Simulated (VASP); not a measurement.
# LiIn3 (Pm-3m) in VASP: single point with r2SCAN

Aim: the single point of LiIn3 with r2SCAN.

Program: VASP 6.6.1. These are calculated values, not measurements. Logs are shortened: lines on timing, memory, paths and dates and some standing lists are left out, and cuts for length are marked.

## (1) The crystal as given

Symmetry: Pm-3m, No. 221, cubic system. The conventional cell has a = 4.506 Å, b = 4.506 Å, c = 4.506 Å, α = 90.00°, β = 90.00°, γ = 90.00°. Li (site symmetry m-3m) is surrounded by 12 In at 3.19 Å. In (site symmetry 4/mmm) has 4 Li at 3.19 Å and 8 In at 3.19 Å as nearest neighbours.

The cell comes from a database or a generator and needn't be the stable form of this composition.

## (2) Single point, r2SCAN

Input file POSCAR:

```
LiIn3
1.0
    4.5064173721      0.0000000000      0.0000000000
    0.0000000000      4.5064173721      0.0000000000
    0.0000000000      0.0000000000      4.5064173721
Li In
1 3
Direct
    0.5000000000      0.5000000000      0.5000000000
    0.5000000000      0.0000000000      0.0000000000
    0.0000000000      0.5000000000      0.0000000000
    0.0000000000      0.0000000000      0.5000000000
```

Input file INCAR.step1:

```
SYSTEM = LiIn3
PREC     = Accurate       ! precision mode
ENCUT    = 520            ! plane-wave cutoff, eV
ISMEAR   = 0              ! smearing method
SIGMA    = 0.1            ! smearing width, eV
LREAL    = .False.        ! projectors in reciprocal space
LASPH    = .True.         ! aspherical terms in the spheres
NELM     = 100            ! most SCF steps
NBANDS   = 29             ! bands
GGA      = PE             ! functional
ALGO     = Normal         ! electronic algorithm
EDIFF    = 1E-4           ! SCF threshold, eV
LWAVE    = .True.         ! write WAVECAR
LCHARG   = .False.        ! write CHGCAR
```

Input file INCAR.step2:

```
SYSTEM = LiIn3
PREC     = Accurate       ! precision mode
ENCUT    = 520            ! plane-wave cutoff, eV
EDIFF    = 1E-6           ! SCF threshold, eV
ISMEAR   = 0              ! smearing method
SIGMA    = 0.1            ! smearing width, eV
LREAL    = .False.        ! projectors in reciprocal space
LASPH    = .True.         ! aspherical terms in the spheres
NELM     = 100            ! most SCF steps
ALGO     = Normal         ! electronic algorithm
ISIF     = 2              ! what is computed and relaxed
LWAVE    = .False.        ! write WAVECAR
LCHARG   = .False.        ! write CHGCAR
METAGGA  = R2SCAN         ! meta-GGA
LMIXTAU  = .True.       
NBANDS   = 29             ! bands
ISTART   = 1
```

Input file KPOINTS:

```
Automatic mesh
0
Gamma
  10 10 10
  0 0 0
```

Potentials or basis: VASP PAW PBE potentials, release 64 (Li_sv, In_d).

Launch:

```bash
$ cat potpaw_PBE.64/Li_sv/POTCAR potpaw_PBE.64/In_d/POTCAR > POTCAR
$ cp INCAR.step1 INCAR
$ mpirun -np 1 vasp_std > vasp.out
$ cp INCAR.step2 INCAR
$ mpirun -np 1 vasp_std > vasp.out
```

OUTCAR:

```text
SYSTEM = LiIn3
   PREC = Accurate
   ENCUT = 520
   EDIFF = 1E-6
   ISMEAR = 0
   LREAL = .False.
   LASPH = .True.
   NELM = 100
   ISIF = 2
   METAGGA = R2SCAN
   ISTART = 1

 ion  position               nearest neighbor table
   1  0.500  0.500  0.500-   2 3.19   3 3.19   4 3.19   2 3.19   3 3.19   2 3.19   4 3.19   2 3.19
                             3 3.19   4 3.19   3 3.19   4 3.19
   2  0.500  0.000  0.000-   1 3.19   3 3.19   4 3.19   1 3.19   4 3.19   1 3.19   3 3.19   1 3.19
                             3 3.19   4 3.19   4 3.19   3 3.19
   3  0.000  0.500  0.000-   1 3.19   2 3.19   4 3.19   1 3.19   4 3.19   2 3.19   4 3.19   4 3.19
                             1 3.19   2 3.19   1 3.19   2 3.19
   4  0.000  0.000  0.500-   1 3.19   2 3.19   3 3.19   2 3.19   3 3.19   1 3.19   3 3.19   3 3.19
                             1 3.19   2 3.19   2 3.19   1 3.19

  LATTYP: Found a simple cubic cell.
 ALAT       =     4.5064173721

  Lattice vectors:

 A1 = (   4.5064173721,   0.0000000000,   0.0000000000)
 A2 = (   0.0000000000,   4.5064173721,   0.0000000000)
 A3 = (   0.0000000000,   0.0000000000,   4.5064173721)

Analysis of symmetry for initial positions (statically):
=====================================================================
 Subroutine PRICEL returns:
 Original cell was already a primitive cell.

 Routine SETGRP: Setting up the symmetry group for a
 simple cubic supercell.

 Subroutine GETGRP returns: Found 48 space group operations
 (whereof 48 operations were pure point group operations)
 out of a pool of 48 trial point group operations.

The static configuration has the point symmetry O_h .

Analysis of symmetry for dynamics (positions and initial velocities):
=====================================================================
 Subroutine PRICEL returns:
 Original cell was already a primitive cell.

 Routine SETGRP: Setting up the symmetry group for a
 simple cubic supercell.

 Subroutine GETGRP returns: Found 48 space group operations
 (whereof 48 operations were pure point group operations)
 out of a pool of 48 trial point group operations.

The dynamic configuration has the point symmetry O_h .

 Subroutine INISYM returns: Found 48 space group operations
 (whereof 48 operations are pure point group operations),
 and found     1 'primitive' translations

----------------------------------------------------------------------------------------

                                     Primitive cell

  volume of cell :      91.5154

  direct lattice vectors                    reciprocal lattice vectors
     4.506417372  0.000000000  0.000000000     0.221905766  0.000000000  0.000000000
     0.000000000  4.506417372  0.000000000     0.000000000  0.221905766  0.000000000
     0.000000000  0.000000000  4.506417372     0.000000000  0.000000000  0.221905766

  length of vectors
     4.506417372  4.506417372  4.506417372     0.221905766  0.221905766  0.221905766

  position of ions in fractional coordinates (direct lattice)
     0.500000000  0.500000000  0.500000000
     0.500000000  0.000000000  0.000000000
     0.000000000  0.500000000  0.000000000
     0.000000000  0.000000000  0.500000000

  ion indices of the primitive-cell ions
   primitive index   ion index
                 1           1
                 2           2
                 3           3
                 4           4

----------------------------------------------------------------------------------------

 KPOINTS: Automatic mesh

Automatic generation of k-mesh.
 Grid dimensions read from file:
 generate k-points for:   10   10   10

 Generating k-lattice:

  Cartesian coordinates                     Fractional coordinates (reciprocal lattice)
     0.022190577  0.000000000  0.000000000     0.100000000  0.000000000  0.000000000
     0.000000000  0.022190577  0.000000000     0.000000000  0.100000000  0.000000000
     0.000000000  0.000000000  0.022190577     0.000000000  0.000000000  0.100000000

  Length of vectors
     0.022190577  0.022190577  0.022190577

  Shift w.r.t. Gamma in fractional coordinates (k-lattice)
     0.000000000  0.000000000  0.000000000

 Subroutine IBZKPT returns following result:
 ===========================================

 Found     56 irreducible k-points:

 Following reciprocal coordinates:
            Coordinates               Weight
  0.000000  0.000000  0.000000      1.000000
  0.100000  0.000000  0.000000      6.000000
  0.200000  0.000000  0.000000      6.000000
  0.300000  0.000000  0.000000      6.000000
  0.400000  0.000000  0.000000      6.000000
  0.500000  0.000000  0.000000      3.000000
[... 16 lines left out ...]
  0.200000  0.100000  0.100000     24.000000
  0.300000  0.100000  0.100000     24.000000
 [... further k-points ...]
   k-points           NKPTS =     56   k-points in BZ     NKDIM =     56   number of bands    NBANDS=     29
   number of dos      NEDOS =    301   number of ions     NIONS =      4
   total plane-waves  NPLWV =  46656
   dimension x,y,z NGX =    36 NGY =   36 NGZ =   36
   dimension x,y,z NGXF=    72 NGYF=   72 NGZF=   72
   ions per type =               1   3
   NGX,Y,Z   is equivalent  to a cutoff of  13.28, 13.28, 13.28 a.u.
   NGXF,Y,Z  is equivalent  to a cutoff of  26.56, 26.56, 26.56 a.u.
 SYSTEM =  LiIn3
   PREC   = accura    normal or accurate (medium, high low for compatibility)
   ISTART =      1    job   : 0-new  1-cont  2-samecut
   ICHARG =      0    charge: 1-file 2-atom 10-const
   ISPIN  =      1    spin polarized calculation?
   LNONCOLLINEAR =      F non collinear calculations
   LSORBIT =      F    spin-orbit coupling
   LASPH  =      T    aspherical Exc in radial PAW
   ENCUT  =  520.0 eV  38.22 Ry    6.18 a.u.   8.38  8.38  8.38*2*pi/ulx,y,z
   NELM   =    100;   NELMIN=  2; NELMDL=  0     # of ELM steps
   EDIFF  = 0.1E-05   stopping-criterion for ELM
   LREAL  =      F    real-space projection
   EDIFFG = 0.1E-04   stopping-criterion for IOM
   NSW    =      0    number of steps for IOM
   IBRION =     -1    ionic relax: 0-MD 1-quasi-New 2-CG
   NFREE  =      0    steps in history (QN), initial steepest desc. (CG)
   ISIF   =      2    stress and relaxation
   ISYM   =      2    0-nonsym 1-usesym 2-fastsym
   POTIM  = 0.5000    time-step for ionic-motion
   TEBEG  =    0.0;   TEEND  =   0.0 temperature during run
   PSTRESS=    0.0 pullay stress
   NELECT =      42.0000    total number of electrons
   NUPDOWN=      -1.0000    fix difference up-down
   EMIN   =  10.00;   EMAX   =-10.00  energy-range for DOS
   EFERMI =   0.00;   METHOD = LEGACY
   ISMEAR =     0;   SIGMA  =   0.10  broadening in eV -4-tet -1-fermi 0-gaus
   EFERMI_NEDOS =   21; number of points for ismear=-14 and -15
   IALGO  =     38    algorithm
   IMIX   =      4    mixing-type and parameters
     AMIX     =   0.40;   BMIX     =  1.00
     AMIX_MAG =   1.60;   BMIX_MAG =  1.00
  volume/ion in A,a.u.               =      22.88       154.39
  Fermi-wavevector in a.u.,A,eV,Ry     =   1.262777  2.386302 21.695914  1.594605
  Thomas-Fermi vector in A             =   2.396167
   LORBIT       =      0    0 simple, 1 ext, 2 COOP (PROOUT), +10 PAW based schemes
   METAGGA = R2SCAN    functional components
   LHFCALC =     F    Hartree Fock is set to
   AEXX    =    0.0000 exact exchange contribution
   IVDW    =     0    specifies the selected vdW correction
   LEPSILON=     F    determine dielectric tensor
   LRPA    =     F    only Hartree local field effects (RPA)
 non-spin polarized calculation
 Gauss-broadening in eV      SIGMA  =   0.10
  energy-cutoff  :      520.00
  volume of cell :       91.52
 maximum number of plane-waves:      2517
 NGX is ok and might be reduce to    36
   NGX = 17   NGY = 17   NGZ = 17

 number of electron      42.0000053 magnetization

 Free energy of the ion-electron system (eV)
  ---------------------------------------------------
  ext. energy  EPLUGINS =         0.00000000
  ---------------------------------------------------
  free energy    TOTEN  =       -70.92461625 eV

  energy without entropy =      -70.91681726  energy(sigma->0) =      -70.92071676

 E-fermi :   6.8645     XC(G=0): -10.7143

 val. band max:        6.8382061095   @ k =   0.5000   0.1000   0.0000
 cond. band min:       6.8986999459   @ k =   0.3000   0.2000   0.2000
 fundamental gap:      0.0604938364
 Fermi energy:         6.8645339797

 k-point     1 :       0.0000    0.0000    0.0000
  band No.  band energies     occupation
      1     -41.9608      2.00000
      2      -8.6709      2.00000
      3      -8.6709      2.00000
      4      -8.6709      2.00000
      5      -8.6610      2.00000
      6      -8.4553      2.00000
[... 21 lines left out ...]
     28      12.9132      0.00000
     29      12.9132      0.00000

 k-point     2 :       0.1000    0.0000    0.0000
  band No.  band energies     occupation
      1     -41.9607      2.00000
      2      -8.6677      2.00000
      3      -8.6557      2.00000
      4      -8.6557      2.00000
      5      -8.6485      2.00000
      6      -8.4527      2.00000
[... 21 lines left out ...]
     28      12.7888      0.00000
     29      12.7888      0.00000

 k-point     3 :       0.2000    0.0000    0.0000
  band No.  band energies     occupation
      1     -41.9607      2.00000
      2      -8.6593      2.00000
      3      -8.6136      2.00000
      4      -8.6113      2.00000
      5      -8.6113      2.00000
      6      -8.4456      2.00000
[... 21 lines left out ...]
     28      12.9673      0.00000
     29      12.9673      0.00000

 k-point     4 :       0.3000    0.0000    0.0000
  band No.  band energies     occupation
      1     -41.9607      2.00000
      2      -8.6485      2.00000
      3      -8.5638      2.00000
      4      -8.5412      2.00000
      5      -8.5412      2.00000
      6      -8.4350      2.00000
[... 597 lines left out ...]
     28      13.0411      0.00000
     29      13.0411      0.00000

 k-point    23 :       0.2000    0.1000    0.1000
  band No.  band energies     occupation
      1     -41.9607      2.00000
      2      -8.6414      2.00000
      3      -8.6080      2.00000
      4      -8.5958      2.00000
      5      -8.5763      2.00000
      6      -8.4269      2.00000
[... 21 lines left out ...]
     28      12.8404      0.00000
     29      13.1828      0.00000

 k-point    24 :       0.3000    0.1000    0.1000
  band No.  band energies     occupation
      1     -41.9607      2.00000
      2      -8.6268      2.00000
      3      -8.5630      2.00000
      4      -8.5348      2.00000
      5      -8.5137      2.00000
      6      -8.4169      2.00000
[... 21 lines left out ...]
     28      12.7102      0.00000
     29      13.5853      0.00000

 [... further k-points ...]

------------------------ aborting loop because EDIFF is reached ----------------------------------------

  FORCE on cell =-STRESS in cart. coord.  units (eV):
  Direction    XX          YY          ZZ          XY          YZ          ZX
  --------------------------------------------------------------------------------------
  -------------------------------------------------------------------------------------
  Total       -0.0179836     -0.0179836     -0.0179836     -0.0000000     -0.0000000      0.0000000
  in kB       -0.3148414     -0.3148414     -0.3148414     -0.0000000     -0.0000000      0.0000000
  external PRESSURE =      -0.3148414 kB  Pullay stress =       0.0000000 kB

 VOLUME and BASIS-vectors are now :
 -----------------------------------------------------------------------------
  energy-cutoff  :      520.00
  volume of cell :       91.52
      direct lattice vectors                 reciprocal lattice vectors
     4.506417372  0.000000000  0.000000000     0.221905766  0.000000000  0.000000000
     0.000000000  4.506417372  0.000000000     0.000000000  0.221905766  0.000000000
     0.000000000  0.000000000  4.506417372     0.000000000  0.000000000  0.221905766

 POSITION                                       TOTAL-FORCE (eV/Angst)
 -----------------------------------------------------------------------------------
      2.25321      2.25321      2.25321         0.000000      0.000000      0.000000
      2.25321      0.00000      0.00000         0.000000      0.000000      0.000000
      0.00000      2.25321      0.00000         0.000000      0.000000      0.000000
      0.00000      0.00000      2.25321         0.000000      0.000000      0.000000
 -----------------------------------------------------------------------------------
    total drift:                                0.000000      0.000000     -0.000000

  FREE ENERGIE OF THE ION-ELECTRON SYSTEM (eV)
  ---------------------------------------------------
  free  energy   TOTEN  =       -70.9246162464 eV

  energy  without entropy=      -70.9168172645  energy(sigma->0) =      -70.92071676
```

Wall time 6.2 min (1 thread of Intel Xeon Platinum 8488C (Sapphire Rapids), shared host); peak memory 0.29 GiB.

What came out:

```
Free energy            : -70.9246 eV
Band gap on the k mesh : none (metal or under the smearing width)
```

Caveat: the cutoff is under 1.25 times the usual one of these potentials, so pressure, stress and relaxed cells hold a basis-set (Pulay) error; the PAW data sets were made with another functional, which shifts forces and pressure a little.
